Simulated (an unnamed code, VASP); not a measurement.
# PtS2: VASP beside the unnamed code, part 2 of 2

Wanted: the spread between two codes on one cell, functional and k mesh. The cell is taken from a series of runs on this material, whose earlier steps may have relaxed, scaled, displaced or heated it; both programs get it as it stands.

VASP 6.6.1 and the unnamed code.

So far: Set-up; VASP: zone-centre phonons, PBE with D3(BJ).

## Step 3: unnamed code: zone-centre phonons, PBE with D3(BJ)

Level of this step: the unnamed code beside VASP: Kohn-Sham DFT, plane waves, PBE with D3(BJ) (unnamed code).

The unnamed code runs on its PAW soft_1 files.

The same cell, functional, mesh and smearing now go to the unnamed code, which takes its cutoff from its data sets.

Contents of input.yaml:

```yaml
crystal:
  lattice:
    - [3.5596244999, 0.0, 0.0]
    - [-1.7798122499, 3.0827252448, 0.0]
    - [0.0, 0.0, 4.3475418582]
  atoms:
    - { symbol: S, position: [0.3333333333, 0.6666666667, 0.2751169469] }
    - { symbol: S, position: [0.6666666667, 0.3333333333, 0.7248830531] }
    - { symbol: Pt, position: [0.0, 0.0, 0.0] }
kpoints:
  mp_grid: { grid: [12, 12, 8] }
hamiltonian:
  xc: pbe
  dispersion: d3bj
  pseudopotentials: { kind: paw, paw: { folder: soft_1 } }
scf:
  occupations: { method: gaussian, width: 0.01 }
output:
  eigenvalues: true
phonons:
  method: dfpt
```

Command:

```sh
$ dft run input.yaml --threads 4 --pin off --max-ram 10240MiB --backend cpu --events-out ev --progress --plain --runs-dir out
```

Numbers of over 12 decimals in the logs are rounded to 6 here.

The log of the run:

```text
Engine: dft, x86_64-unknown-linux-gnu
Pseudopotentials: kind: paw
Pseudopotential: S, paw, valence charge 6, recommended cutoff 420 eV (normal), soft_1/S.paw
Pseudopotential: Pt, paw, valence charge 18, recommended cutoff 420 eV (normal), soft_1/Pt.paw
Functional definition: PBE
  parameter kappa = 0.804
  parameter beta = 0.066725
  exchange = pbe_x(kappa = kappa, mu = beta*pi^2/3)
  correlation = pbe_c(beta = beta)
Crystal: 3 atoms, lattice volume = 47.707 Å³
Basis set: ecut = 420 eV, 921 PW (Γ), exchange–correlation on 48×48×60 points (8 copies of the dense FFT grid, shifted against one another)
Bands: 19, of which v1, the nominal top of the filled ones, is band 15 counted from 1 (14 counted from 0)
Symmetry: 12 space group operations
k-points: 320 of 1152 (irreducible under 2 space group operations, time reversal used)
Non-local potential: S, projectors of the file, l = 0: 2, l = 1: 2, l = 2: 1
Non-local potential: Pt, projectors of the file, l = 0: 3, l = 1: 2, l = 2: 2, l = 3: 1
PAW form: soft (Blöchl's): semilocal exchange-correlation on the pseudo side does not see the compensation charge
PAW one-centre angular grid: S, 110 points (default); XC on 64 Gauss nodes
PAW one-centre angular grid: Pt, 590 points (default); XC on 64 Gauss nodes
Initial density: superposition of atomic densities (chi_scale 0.1, normalization cell, long waves kept (reshape's long-wave potential 0.00 eV rms))
Initial wavefunctions: pseudopotential atomic-orbital guess
Functional: x = pbe(κ = 0.804, μ = 0.219515), c = pbe(β = 0.066725)
SCF iter   1: F=—  HF=-14331.570297 eV  |F-HF|=—  |Δ(HF+E_count)|=         —  Δρ=7.93e-2  dr2=2.58e0  ethr=3.10e-3  ⟨swp⟩=6.4  Hψ=33727  notcnv=0
preconditioner: auto → Resta (q_TF=auto, 2.525 Å⁻¹)  ε∞=7.5  [insulator: Δε(μ)=0.171 eV  Ē_g=9.876 eV  σ=0.010 eV  W_gap=1.00  n_scr=20 (ndim 8)  ℏωp=25.2 eV  f_vac=0.000  D(μ)=0.00/eV (n_scr^D=0)  ε∞_Penn≈7.5]
SCF iter   2: F=—  HF=-14331.181542 eV  |F-HF|=—  |Δ(HF+E_count)|=   3.89e-1  Δρ=3.78e-2  dr2=5.31e-1  ethr=3.10e-3  ⟨swp⟩=2.2  Hψ=10325  notcnv=0
SCF iter   3: F=—  HF=-14331.098846 eV  |F-HF|=—  |Δ(HF+E_count)|=   8.27e-2  Δρ=5.07e-3  dr2=6.40e-3  ethr=1.77e-3  ⟨swp⟩=2.4  Hψ=9387  notcnv=0
SCF iter   4: F=—  HF=-14331.100275 eV  |F-HF|=—  |Δ(HF+E_count)|=   1.43e-3  Δρ=7.77e-4  dr2=2.45e-4  ethr=2.13e-5  ⟨swp⟩=2.7  Hψ=14882  notcnv=0  defer=2
SCF iter   5: F=—  HF=-14331.100384 eV  |F-HF|=—  |Δ(HF+E_count)|=   1.09e-4  Δρ=2.58e-4  dr2=3.66e-5  ethr=8.17e-7  ⟨swp⟩=2.0  Hψ=11758  notcnv=0  defer=2
SCF iter   6: F=—  HF=-14331.100391 eV  |F-HF|=—  |Δ(HF+E_count)|=   6.78e-6  Δρ=4.49e-5  dr2=9.56e-7  ethr=1.22e-7  ⟨swp⟩=2.1  Hψ=9440  notcnv=0  defer=2
SCF iter   7: F=—  HF=-14331.100394 eV  |F-HF|=—  |Δ(HF+E_count)|=   3.56e-6  Δρ=6.97e-6  dr2=2.41e-8  ethr=3.19e-9  ⟨swp⟩=2.0  Hψ=9601  notcnv=0  defer=2
SCF iter   8: F=—  HF=-14331.100395 eV  |F-HF|=—  |Δ(HF+E_count)|=   3.89e-8  Δρ=1.35e-6  dr2=9.28e-10  ethr=8.04e-11  ⟨swp⟩=2.1  Hψ=9704  notcnv=0  defer=2
SCF iter   9: F=—  HF=-14331.100395 eV  |F-HF|=—  |Δ(HF+E_count)|=  9.86e-10  Δρ=3.15e-7  dr2=7.03e-11  ethr=3.09e-12  ⟨swp⟩=2.0  Hψ=9568  notcnv=0  defer=2
SCF iter  10: F=-14331.100395 eV  HF=-14331.100395 eV  |F-HF|=1.46e-11  |Δ(HF+E_count)|=  1.09e-11  Δρ=8.97e-8  dr2=4.92e-12  ethr=1.00e-12  ⟨swp⟩=7.0  Hψ=30443  notcnv=0
SCF 1 converged in 10 iterations: F = -14331.100395 eV  dr2 = 4.92e-12
  greatest PAW one-centre occupation: 1.000 electrons in one spin orbital (limit 2), on the Pt atom at site 2 (counted from 0), in its partial waves of l = 0
DFPT response loops at Γ: preconditioner auto → Kerker (q_TF=auto, 2.525 Å⁻¹) (partly filled bands, converged f_vac=0.000); β = 1.00, the filter's whole step (`scf.mixing.beta` (0.50) is not read by the response loops under this deck's `scf.mixing.preconditioner`; to damp them name `kerker` or `kerker_dos`, under which they read `scf.mixing.beta`, and type it under 1.00, their step now; both keys bind the ground state too); Broyden in place of MSR1
SCF converged after 10 iterations
Free energy (F): -14331.100395 eV
Harris-Foulkes:  -14331.100395 eV  (|F-HF|=1.46e-11)
Internal energy: -14331.100365 eV  (E = F + TS)
E sigma→0 (E₀):  -14331.100380 eV
Entropy (-TS):   -0.000029 eV (-0.010 meV/atom)
Fermi energy:    14.016032 eV
--- Per-component energies (eV) ---
  E_band       = -244.985186
  E_kinetic    = 809.996186
  E_local      = -2527.742786  (includes V_loc(G=0)·N_el)
  E_nonlocal   = 272.453064
  E_hartree    = 987.994374
  E_xc         = -411.433699
  E_vxc        = -438.745654  (∫ρ·V_xc dr)
  E_paw        = -10700.751183  (= ΣΔE_a)
  E_vpaw       = -336.935842  (= ΣTr[D̂ρ^β])
  E_aug_tail   = 0.001091  (compensation charges beyond the density's cutoff)
  E_ewald      = -2760.138240
  E_disp       = -1.479171  (pairwise vdW)
  E_smearing   = -0.000029  (= −TS)
  E_closure    = 0.000000  (closes the sum)
  Σ components = -14331.100395   (vs F -14331.100395, Δ=0.00e0)
--- Band table (eV; the first three rows and the last of 320) ---
  k-point 0: bands = [... 11 lower, 11.4933, 12.3904, 12.3904, 14.4406, 14.7490, 14.7490, 17.0800, 19.3291]
  k-point 1: bands = [... 11 lower, 11.4601, 12.2230, 12.2230, 14.0732, 15.0075, 15.0075, 17.3243, 19.6868]
  k-point 2: bands = [... 11 lower, 11.3192, 11.8816, 11.8816, 13.2965, 15.6073, 15.6073, 18.0243, 20.4368]
  k-point 319: bands = [... 11 lower, 10.3694, 10.6397, 11.0212, 11.6792, 15.7178, 16.2293, 20.2579, 20.4241]
--- Phonons (Γ-DFPT): 4 representative perturbations + reference, on 320 of 1152 k-points (Σ response iterations 12) ---
  k mesh reduced under 2 symmetry operations, with k and −k counted as one. Each operation leaves every solved perturbation unchanged. A smaller set is not used because it would not reduce the number of displacements times k-points to solve
  ASR residual: 2.355e-5 → 0.000e0 eV/Å²; symmetrization residual: 4.284e-6 eV/Å²
  pairwise dispersion correction: d3bj (s6 = 1.0, s8 = 0.7875, a1 = 0.4289, a2_bohr = 4.4407), with the weights of each atom's references fixed at the reference crystal's, and the forces and stress that the weights' published response gives there kept as a pressure on the atom's counted neighbours (hamiltonian.dispersion)
  ASR residual per site (eV/Å²): 1.59e-5 1.59e-5 2.35e-5
  Γ frequencies (cm⁻¹): 0.00 0.00 0.00 299.12 299.12 320.30 320.30 327.51 359.81
  non-analytic LO–TO correction: not included (Born effective charges unavailable; polar crystals: no LO–TO splitting at Γ)
```

It took 28 s on 4 threads of AMD EPYC 7B13 (Zen 3), shared host; peak memory 1.1 GiB.

In the SCF lines HF is the Harris–Foulkes energy and dr2 the Hartree energy of the density residual, in eV; the loop may stop once dr2 is under the threshold and the program's other checks hold. Hψ counts applications of the Hamiltonian.

## Step 4: Comparison

Known differences besides the potentials themselves: the data sets hold 30 valence electrons in the unnamed code (on its PAW soft_1 files) and 22 in VASP; the cutoff is 420 eV in the unnamed code and 500 eV in VASP; the unnamed code takes the dispersion share of the force constants at frozen C6 weights, VASP differentiates the full forces; VASP uses finite displacements, the unnamed code perturbation theory. Total energies have different zeros and are not compared.

The two programs side by side:

```tsv
quantity	unnamed code	VASP	difference
optical mode 1 to 2 (cm⁻¹)	299.1	296.4	+0.91 %
optical mode 3 to 4 (cm⁻¹)	320.3	319.4	+0.28 %
optical mode 5 (cm⁻¹)	327.5	327.7	-0.07 %
optical mode 6 (cm⁻¹)	359.8	358.5	+0.37 %
```

Modes are paired by rising frequency, not by their patterns, so a pair may set unlike modes beside each other; they are those without the splitting of longitudinal modes.

## Step 5: Results

| Quantity | Value |
| --- | --- |
| r.m.s. difference of the optical zone-centre modes, each program's sorted by frequency (zone-centre phonons, PBE with D3(BJ)) | 1.7 cm⁻¹ |
| difference in optical mode 1 to 2 (zone-centre phonons, PBE with D3(BJ)) | +0.9 % |

What this shows: The r.m.s. difference of the optical zone-centre modes, each program's sorted by frequency is 1.7 cm⁻¹ (zone-centre phonons, PBE with D3(BJ)). The data sets hold unlike numbers of valence electrons (30 in the unnamed code and 22 in VASP), so part of the differences may come from the potentials. Among the rows given in per cent, the largest difference of the zone-centre phonons, PBE with D3(BJ) pair is in optical mode 1 to 2, +0.9 %. Such differences can come from data sets, numerical settings and the points named under the comparisons, not from the functional's error against experiment.

[Lines on the potential files, build, host, timing and source positions are cut from VASP's logs without a mark.]

[Logs are printed without paths, hosts, clocks, repeated set-up lines and the standing remarks that a program may print on its own settings, such as how far it seeks lower states.]

[Hosts, paths, dates, database ids (printed as entryN), source tags and the programs' standing remarks are cut or masked in the printed files.]

[VASP runs that did not converge can be left out without a line of their own.]
